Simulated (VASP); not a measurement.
# Ga15SiAs16 (a cell with a defect) in VASP: further runs

Runs on Ga15SiAs16 (a cell with a defect). Level: HSE06. Tasks: single point.

All numbers are computed with VASP 6.6.1; they aren't measurements. Logs are shortened: lines on timing, memory, paths and dates and some standing lists are left out, and cuts for length are marked.

**1. The cell of the first run**

The cell holds a defect, 32 atoms: a = 9.950 Å, b = 9.950 Å, c = 9.950 Å, α = 109.47°, β = 109.47°, γ = 109.47°.

**2. Single point, HSE06**

Contents of POSCAR:

```
Ga15SiAs16
1.0
   -5.7448161600      5.7448161600     -5.7448161600
    5.7448161600      5.7448161600      5.7448161600
    5.7448161600     -5.7448161600     -5.7448161600
Ga Si As
15 1 16
Direct
   -0.0033104390      0.0009151845     -0.0033104390
   -0.0033104390      0.2466895610      0.7509151845
    0.0042256235      0.5000000000      0.5033104390
    0.0042256235      0.7533104390      0.2500000000
    0.2500000000      0.0000000000      0.7500000000
    0.2500000000      0.2542256235      0.5033104390
    0.2500000000      0.7533104390      0.0042256235
    0.4957743765     -0.0009151845      0.4957743765
    0.5033104390      0.2542256235      0.2500000000
    0.5033104390      0.5000000000      0.0042256235
    0.4957743765      0.7457743765      0.7490848155
    0.7500000000      0.0000000000      0.2500000000
    0.7509151845      0.2466895610     -0.0033104390
    0.7500000000      0.5000000000      0.7500000000
    0.7490848155      0.7457743765      0.4957743765
    0.2500000000      0.5000000000      0.2500000000
   -0.0024831548     -0.0026925485      0.7473074515
   -0.0002093937      0.2497906063      0.5024831548
    0.0081282519      0.5000000000      0.2500000000
   -0.0002093937      0.7524831548     -0.0002093937
    0.2500000000      0.0026925485      0.5002093937
    0.2500000000      0.2581282519      0.2500000000
    0.2500000000      0.5000000000      0.0081282519
    0.2500000000      0.7502093937      0.7526925485
    0.5002093937      0.0026925485      0.2500000000
    0.5024831548      0.2497906063     -0.0002093937
    0.5002093937      0.5000000000      0.7526925485
    0.4918717481      0.7418717481      0.4918717481
    0.7473074515     -0.0026925485     -0.0024831548
    0.7473074515      0.2475168452      0.7473074515
    0.7526925485      0.5000000000      0.5002093937
    0.7526925485      0.7502093937      0.2500000000
```

Contents of INCAR.step1:

```
SYSTEM = Ga15SiAs16
PREC = Accurate ; ENCUT = 520
EDIFF = 1E-5 ; ISMEAR = -1
SIGMA = 0.01 ; LREAL = Auto
LASPH = .True. ; NELM = 100
ALGO = Normal ; ISIF = 2
LWAVE = .True. ; LCHARG = .False.
NBANDS = 162 ; GGA = PE
NELECT = 278.0 ; LUSENCCL = .False.
```

Contents of INCAR.step2:

```
SYSTEM = Ga15SiAs16
PREC = Accurate ; ENCUT = 520
EDIFF = 1E-6 ; ISMEAR = -1
SIGMA = 0.01 ; LREAL = Auto
LASPH = .True. ; NELM = 100
ALGO = Normal ; ISIF = 2
LWAVE = .False. ; LCHARG = .False.
GGA = PE ; LHFCALC = .True.
HFSCREEN = 0.2079 ; PRECFOCK = Fast
NBANDS = 162 ; ISTART = 1
NELECT = 278.0 ; LUSENCCL = .False.
```

Contents of KPOINTS:

```
Automatic mesh
0
Gamma
  1 1 1
  0 0 0
```

Potentials or basis: VASP PAW PBE potentials, release 64 (Ga_d, Si, As).

Command:

```sh
cat potpaw_PBE.64/Ga_d/POTCAR potpaw_PBE.64/Si/POTCAR potpaw_PBE.64/As/POTCAR > POTCAR
cp INCAR.step1 INCAR
mpirun -np 1 vasp_gam > vasp.out
cp INCAR.step2 INCAR
mpirun -np 1 vasp_gam > vasp.out
```

OUTCAR:

```text
SYSTEM = Ga15SiAs16
   PREC = Accurate
   ENCUT = 520
   EDIFF = 1E-6
   ISMEAR = -1
   LREAL = Auto
   LASPH = .True.
   NELM = 100
   ISIF = 2
   GGA = PE
   LHFCALC = .True.
   HFSCREEN = 0.2079
   PRECFOCK = Fast
   ISTART = 1
   NELECT = 278.0

 ion  position               nearest neighbor table
   1  0.997  0.001  0.997-  17 2.47  29 2.47  20 2.49  22 2.53
   2  0.997  0.247  0.751-  17 2.47  30 2.47  18 2.49  23 2.53
   3  0.004  0.500  0.503-  18 2.47  24 2.47  31 2.49  19 2.53
   4  0.004  0.753  0.250-  20 2.47  21 2.47  32 2.49  19 2.53
   5  0.250  0.000  0.750-  17 2.49  26 2.49  24 2.49  21 2.49
   6  0.250  0.254  0.503-  18 2.47  27 2.47  21 2.49  22 2.53
[... 24 lines left out ...]
  31  0.753  0.500  0.500-   9 2.47  15 2.47   3 2.49  14 2.49
  32  0.753  0.750  0.250-  10 2.47  15 2.47   4 2.49  12 2.49

  LATTYP: Found a body centered cubic cell.
 ALAT       =    11.4896323200

  Lattice vectors:

 A1 = (  -5.7448161600,   5.7448161600,  -5.7448161600)
 A2 = (   5.7448161600,   5.7448161600,   5.7448161600)
 A3 = (   5.7448161600,  -5.7448161600,  -5.7448161600)

Analysis of symmetry for initial positions (statically):
=====================================================================
 Subroutine PRICEL returns:
 Original cell was already a primitive cell.

 Routine SETGRP: Setting up the symmetry group for a
 body centered cubic supercell.

 Subroutine GETGRP returns: Found 24 space group operations
 (whereof  2 operations were pure point group operations)
 out of a pool of 48 trial point group operations.

The static configuration has the point symmetry C_1h.
 The point group associated with its full space group is T_d .

Analysis of symmetry for dynamics (positions and initial velocities):
=====================================================================
 Subroutine PRICEL returns:
 Original cell was already a primitive cell.

 Routine SETGRP: Setting up the symmetry group for a
 body centered cubic supercell.

 Subroutine GETGRP returns: Found 24 space group operations
 (whereof  2 operations were pure point group operations)
 out of a pool of 48 trial point group operations.

The dynamic configuration has the point symmetry C_1h.
 The point group associated with its full space group is T_d .

 Subroutine INISYM returns: Found 24 space group operations
 (whereof  2 operations are pure point group operations),
 and found     1 'primitive' translations

----------------------------------------------------------------------------------------

                                     Primitive cell

  volume of cell :     758.3827

  direct lattice vectors                    reciprocal lattice vectors
    -5.744816160  5.744816160 -5.744816160     0.000000000  0.087034987 -0.087034987
     5.744816160  5.744816160  5.744816160     0.087034987  0.087034987  0.000000000
     5.744816160 -5.744816160 -5.744816160     0.087034987  0.000000000 -0.087034987

  length of vectors
     9.950313469  9.950313469  9.950313469     0.123086059  0.123086059  0.123086059

  position of ions in fractional coordinates (direct lattice)
     0.996689561  0.000915185  0.996689561
     0.996689561  0.246689561  0.750915185
     0.004225623  0.500000000  0.503310439
     0.004225623  0.753310439  0.250000000
     0.250000000  0.000000000  0.750000000
     0.250000000  0.254225623  0.503310439
[... 24 lines left out ...]
     0.752692549  0.500000000  0.500209394
     0.752692549  0.750209394  0.250000000

  ion indices of the primitive-cell ions
   primitive index   ion index
                 1           1
                 2           2
                 3           3
                 4           4
                 5           5
                 6           6
[... 24 lines left out ...]
                31          31
                32          32

----------------------------------------------------------------------------------------

 KPOINTS: Automatic mesh

Automatic generation of k-mesh.
 Grid dimensions read from file:
 generate k-points for:    1    1    1

 Generating k-lattice:

  Cartesian coordinates                     Fractional coordinates (reciprocal lattice)
     0.000000000  0.087034987 -0.087034987     1.000000000  0.000000000  0.000000000
     0.087034987  0.087034987  0.000000000     0.000000000  1.000000000  0.000000000
     0.087034987  0.000000000 -0.087034987     0.000000000  0.000000000  1.000000000

  Length of vectors
     0.123086059  0.123086059  0.123086059

  Shift w.r.t. Gamma in fractional coordinates (k-lattice)
     0.000000000  0.000000000  0.000000000

 Subroutine IBZKPT returns following result:
 ===========================================

 Found      1 irreducible k-points:

 Following reciprocal coordinates:
            Coordinates               Weight
  0.000000  0.000000  0.000000      1.000000
   k-points           NKPTS =      1   k-points in BZ     NKDIM =      1   number of bands    NBANDS=    162
   number of dos      NEDOS =    301   number of ions     NIONS =     32
   total plane-waves  NPLWV = 512000
   dimension x,y,z NGX =    80 NGY =   80 NGZ =   80
   dimension x,y,z NGXF=   160 NGYF=  160 NGZF=  160
   ions per type =              15   1  16
   NGX,Y,Z   is equivalent  to a cutoff of  13.37, 13.37, 13.37 a.u.
   NGXF,Y,Z  is equivalent  to a cutoff of  26.73, 26.73, 26.73 a.u.
 SYSTEM =  Ga15SiAs16
   PREC   = accura    normal or accurate (medium, high low for compatibility)
   ISTART =      1    job   : 0-new  1-cont  2-samecut
   ICHARG =      0    charge: 1-file 2-atom 10-const
   ISPIN  =      1    spin polarized calculation?
   LNONCOLLINEAR =      F non collinear calculations
   LSORBIT =      F    spin-orbit coupling
   LASPH  =      T    aspherical Exc in radial PAW
   ENCUT  =  520.0 eV  38.22 Ry    6.18 a.u.  18.50 18.50 18.50*2*pi/ulx,y,z
   NELM   =    100;   NELMIN=  2; NELMDL=  0     # of ELM steps
   EDIFF  = 0.1E-05   stopping-criterion for ELM
   LREAL  =      T    real-space projection
   EDIFFG = 0.1E-04   stopping-criterion for IOM
   NSW    =      0    number of steps for IOM
   IBRION =     -1    ionic relax: 0-MD 1-quasi-New 2-CG
   NFREE  =      0    steps in history (QN), initial steepest desc. (CG)
   ISIF   =      2    stress and relaxation
   ISYM   =      3    0-nonsym 1-usesym 2-fastsym
   POTIM  = 0.5000    time-step for ionic-motion
   TEBEG  =    0.0;   TEEND  =   0.0 temperature during run
   PSTRESS=    0.0 pullay stress
   NELECT =     278.0000    total number of electrons
   NUPDOWN=      -1.0000    fix difference up-down
   EMIN   =  10.00;   EMAX   =-10.00  energy-range for DOS
   EFERMI =   0.00;   METHOD = LEGACY
   ISMEAR =    -1;   SIGMA  =   0.01  broadening in eV -4-tet -1-fermi 0-gaus
   EFERMI_NEDOS =   21; number of points for ismear=-14 and -15
   IALGO  =     38    algorithm
   IMIX   =      1    mixing-type and parameters
     AMIX     =   0.40;   BMIX     =  1.00
     AMIX_MAG =   1.60;   BMIX_MAG =  1.00
  volume/ion in A,a.u.               =      23.70       159.93
  Fermi-wavevector in a.u.,A,eV,Ry     =   1.171638  2.214076 18.677217  1.372737
  Thomas-Fermi vector in A             =   2.308079
   LORBIT       =      0    0 simple, 1 ext, 2 COOP (PROOUT), +10 PAW based schemes
   GGA     = PE    functional components
   LHFCALC =     T    Hartree Fock is set to
   PRECFOCK=fast      Normal, Fast or Accurate (Low or Medium for compatibility)
   ENCUT4O =  -1.0   cutoff for four orbital integrals eV
   NKREDX  =     1    reduce k-point grid by
   NKREDY  =     1    reduce k-point grid by
   NKREDZ  =     1    reduce k-point grid by
   AEXX    =    0.2500 exact exchange contribution
   HFSCREEN=    0.2079 screening length (either q_TF or 0.3 A-1)
   HFSCREENC=   0.2079 screening length for correlation (either q_TF or 0.3 A-1)
   ENCUTFOCK=  -1.0 apply spherical cutoff to Coloumb kernel
   IVDW    =     0    specifies the selected vdW correction
   LEPSILON=     F    determine dielectric tensor
   LRPA    =     F    only Hartree local field effects (RPA)
 non-spin polarized calculation
  energy-cutoff  :      520.00
  volume of cell :      758.38
 maximum number of plane-waves:     10237
 NGX is ok and might be reduce to    80
  NGX = 40; NGY = 40; NGZ = 40

 number of electron     278.0000001 magnetization

 Free energy of the ion-electron system (eV)
  ---------------------------------------------------
  ext. energy  EPLUGINS =         0.00000000
  ---------------------------------------------------
  free energy    TOTEN  =      -160.20320541 eV

  energy without entropy =     -160.20320541  energy(sigma->0) =     -160.20320541

 E-fermi :   3.3657     XC(G=0):  -7.7363

 val. band max:        3.0442240913   @ k =   0.0000   0.0000   0.0000
 cond. band min:       4.1546368180   @ k =   0.0000   0.0000   0.0000
 fundamental gap:      1.1104127267
 Fermi energy:         3.3656790438

 k-point     1 :       0.0000    0.0000    0.0000
  band No.  band energies     occupation
      1     -14.2648      2.00000
      2     -14.2648      2.00000
      3     -14.2648      2.00000
      4     -14.2476      2.00000
      5     -14.2451      2.00000
      6     -14.2451      2.00000
[... 143 lines left out ...]
    150       6.3279      0.00000
    151       6.5426      0.00000
 [bands above 151 left out]

------------------------ aborting loop because EDIFF is reached ----------------------------------------

  FORCE on cell =-STRESS in cart. coord.  units (eV):
  Direction    XX          YY          ZZ          XY          YZ          ZX
  --------------------------------------------------------------------------------------
  -------------------------------------------------------------------------------------
  Total      -21.1236806    -21.1236806    -21.1236806     -0.0000000     -0.0000000     -0.0000000
  in kB      -44.6263921    -44.6263921    -44.6263921     -0.0000000     -0.0000000     -0.0000000
  external PRESSURE =     -44.6263921 kB  Pullay stress =       0.0000000 kB

 VOLUME and BASIS-vectors are now :
 -----------------------------------------------------------------------------
  energy-cutoff  :      520.00
  volume of cell :      758.38
      direct lattice vectors                 reciprocal lattice vectors
    -5.744816160  5.744816160 -5.744816160     0.000000000  0.087034987 -0.087034987
     5.744816160  5.744816160  5.744816160     0.087034987  0.087034987  0.000000000
     5.744816160 -5.744816160 -5.744816160     0.087034987  0.000000000 -0.087034987

 POSITION                                       TOTAL-FORCE (eV/Angst)
 -----------------------------------------------------------------------------------
      0.00526      0.00526    -11.44634        -0.000503     -0.000503      0.004531
      0.00526      2.82911     -8.62248        -0.000503     -0.004531      0.000503
      5.73956      0.00526     -0.04329         0.000503     -0.000503     -0.004531
      5.73956      2.91570      2.86715         0.000503      0.004531      0.000503
      2.87241     -2.87241     -5.74482         0.000000      0.000000     -0.000000
      2.91570      0.00526     -2.86715         0.004531     -0.000503     -0.000503
[... 24 lines left out ...]
      1.42194      4.32288     -4.32528        -0.005633      0.005633     -0.001517
      1.42194      7.19769     -1.45047        -0.005633      0.001517     -0.005633
 -----------------------------------------------------------------------------------
    total drift:                               -0.000381     -0.000427      0.000249

  FREE ENERGIE OF THE ION-ELECTRON SYSTEM (eV)
  ---------------------------------------------------
  free  energy   TOTEN  =      -160.2032054146 eV

  energy  without entropy=     -160.2032054146  energy(sigma->0) =     -160.20320541
```

It took 5.2 min on 1 × NVIDIA H100 80GB with 1 thread of AMD EPYC 7R13 (Zen 3), shared host; peak memory 1.7 GiB.

What came out:

```yaml
Free_energy: -160.2032 eV
Largest_force: 0.008 eV/Å
```

Forces on the atoms (eV/Å):
```
Ga  -0.001 -0.001  0.005
Ga  -0.001 -0.005  0.001
Ga   0.001 -0.001 -0.005
Ga   0.001  0.005  0.001
Ga   0.000  0.000  0.000
Ga   0.005 -0.001 -0.001
Ga   0.005  0.001  0.001
Ga   0.001  0.001  0.005
Ga  -0.001  0.005 -0.001
Ga  -0.001  0.001 -0.005
Ga   0.001 -0.005 -0.001
Ga   0.000  0.000  0.000
Ga  -0.005 -0.001  0.001
Ga   0.000  0.000  0.000
Ga  -0.005  0.001 -0.001
Si   0.000  0.000  0.000
As  -0.002 -0.006  0.006
As   0.006 -0.002 -0.006
As  -0.004  0.004 -0.004
As   0.006  0.006  0.002
As   0.002  0.006  0.006
As   0.004  0.004  0.004
As   0.004 -0.004 -0.004
As   0.002 -0.006 -0.006
As   0.006  0.002  0.006
As  -0.002  0.006 -0.006
As   0.006 -0.006 -0.002
As  -0.004 -0.004  0.004
As  -0.006 -0.002  0.006
As  -0.006 -0.006  0.002
As  -0.006  0.006 -0.002
As  -0.006  0.002 -0.006
```

Caveat: the k points lie up to 0.77 Å⁻¹ apart; the cell carries a net charge on a neutralising background, which shifts energy and pressure; the cell is charged against a uniform background, so pressure and absolute levels hang on convention; the PAW data sets were made with another functional, which shifts forces and pressure a little.

**3. Single point, HSE06**

Contents of POSCAR:

```
Ga15SiAs16
1.0
   -5.7448161600      5.7448161600     -5.7448161600
    5.7448161600      5.7448161600      5.7448161600
    5.7448161600     -5.7448161600     -5.7448161600
Ga Si As
15 1 16
Direct
    0.0000000000      0.0000000000      0.0000000000
    0.0000000000      0.2500000000      0.7500000000
    0.0000000000      0.5000000000      0.5000000000
    0.0000000000      0.7500000000      0.2500000000
    0.2500000000      0.0000000000      0.7500000000
    0.2500000000      0.2500000000      0.5000000000
    0.2500000000      0.7500000000      0.0000000000
    0.5000000000      0.0000000000      0.5000000000
    0.5000000000      0.2500000000      0.2500000000
    0.5000000000      0.5000000000      0.0000000000
    0.5000000000      0.7500000000      0.7500000000
    0.7500000000      0.0000000000      0.2500000000
    0.7500000000      0.2500000000      0.0000000000
    0.7500000000      0.5000000000      0.7500000000
    0.7500000000      0.7500000000      0.5000000000
    0.2500000000      0.5000000000      0.2500000000
    0.0000000000      0.0000000000      0.7500000000
    0.0000000000      0.2500000000      0.5000000000
    0.0000000000      0.5000000000      0.2500000000
    0.0000000000      0.7500000000      0.0000000000
    0.2500000000      0.0000000000      0.5000000000
    0.2500000000      0.2500000000      0.2500000000
    0.2500000000      0.5000000000      0.0000000000
    0.2500000000      0.7500000000      0.7500000000
    0.5000000000      0.0000000000      0.2500000000
    0.5000000000      0.2500000000      0.0000000000
    0.5000000000      0.5000000000      0.7500000000
    0.5000000000      0.7500000000      0.5000000000
    0.7500000000      0.0000000000      0.0000000000
    0.7500000000      0.2500000000      0.7500000000
    0.7500000000      0.5000000000      0.5000000000
    0.7500000000      0.7500000000      0.2500000000
```

Contents of INCAR.step1:

```
ALGO = Normal
EDIFF = 1E-5
ENCUT = 520
GGA = PE
ISIF = 2
ISMEAR = -1
LASPH = True
LREAL = Auto
LUSENCCL = False
LWAVE = True
NBANDS = 162
NELECT = 278.0
NELM = 80
PREC = Accurate
SIGMA = 0.01
```

Contents of INCAR.step2:

```
ALGO = Normal
EDIFF = 1E-6
ENCUT = 520
GGA = PE
HFSCREEN = 0.2079
ISIF = 2
ISMEAR = -1
ISTART = 1
LASPH = True
LCHARG = True
LELF = True
LHFCALC = True
LREAL = Auto
LUSENCCL = False
LVHAR = True
LWAVE = False
NBANDS = 162
NELECT = 278.0
NELM = 80
PREC = Accurate
PRECFOCK = Fast
SIGMA = 0.01
```

Contents of KPOINTS:

```
k-points
0
Gamma
  1 1 1
```

Potentials or basis: VASP PAW PBE potentials, release 64 (Ga_d, Si, As).

Command:

```sh
cat potpaw_PBE.64/Ga_d/POTCAR potpaw_PBE.64/Si/POTCAR potpaw_PBE.64/As/POTCAR > POTCAR
cp INCAR.step1 INCAR
mpirun -np 1 vasp_gam > vasp.out
cp INCAR.step2 INCAR
mpirun -np 1 vasp_gam > vasp.out
```

Run time: 5.7 min. Hardware: 1 × NVIDIA H100 80GB with 1 thread of AMD EPYC 7R13 (Zen 3), shared host; peak memory 1.7 GiB.

It converged, with:

```
Free energy   : -160.0122 eV
Largest force : 0.760 eV/Å
```

Forces on the atoms (eV/Å):
```
Ga  -0.119 -0.119  0.265
Ga  -0.119 -0.265  0.119
Ga   0.119 -0.119 -0.265
Ga   0.119  0.265  0.119
Ga   0.000  0.000  0.000
Ga   0.265 -0.119 -0.119
Ga   0.265  0.119  0.119
Ga   0.119  0.119  0.265
Ga  -0.119  0.265 -0.119
Ga  -0.119  0.119 -0.265
Ga   0.119 -0.265 -0.119
Ga   0.000  0.000  0.000
Ga  -0.265 -0.119  0.119
Ga   0.000  0.000  0.000
Ga  -0.265  0.119 -0.119
Si   0.000  0.000  0.000
As   0.075 -0.021  0.021
As   0.021  0.075 -0.021
As  -0.439  0.439 -0.439
As   0.021  0.021 -0.075
As  -0.075  0.021  0.021
As   0.439  0.439  0.439
As   0.439 -0.439 -0.439
As  -0.075 -0.021 -0.021
As   0.021 -0.075  0.021
As   0.075  0.021 -0.021
As   0.021 -0.021  0.075
As  -0.439 -0.439  0.439
As  -0.021  0.075  0.021
As  -0.021 -0.021 -0.075
As  -0.021  0.021  0.075
As  -0.021 -0.075 -0.021
```

Levels at points of the mesh, in eV from the Fermi level:
| k point | band 137 | band 138 | band 139 | band 140 | band 141 | band 142 |
| --- | --- | --- | --- | --- | --- | --- |
| (0.00, 0.00, 0.00) | -0.28 | -0.28 | -0.28 | 0.77 | 1.88 | 1.88 |

Caveat: the k points lie up to 0.77 Å⁻¹ apart; the cell carries a net charge on a neutralising background, which shifts energy and pressure; the cell is charged against a uniform background, so pressure and absolute levels hang on convention; the PAW data sets were made with another functional, which shifts forces and pressure a little.
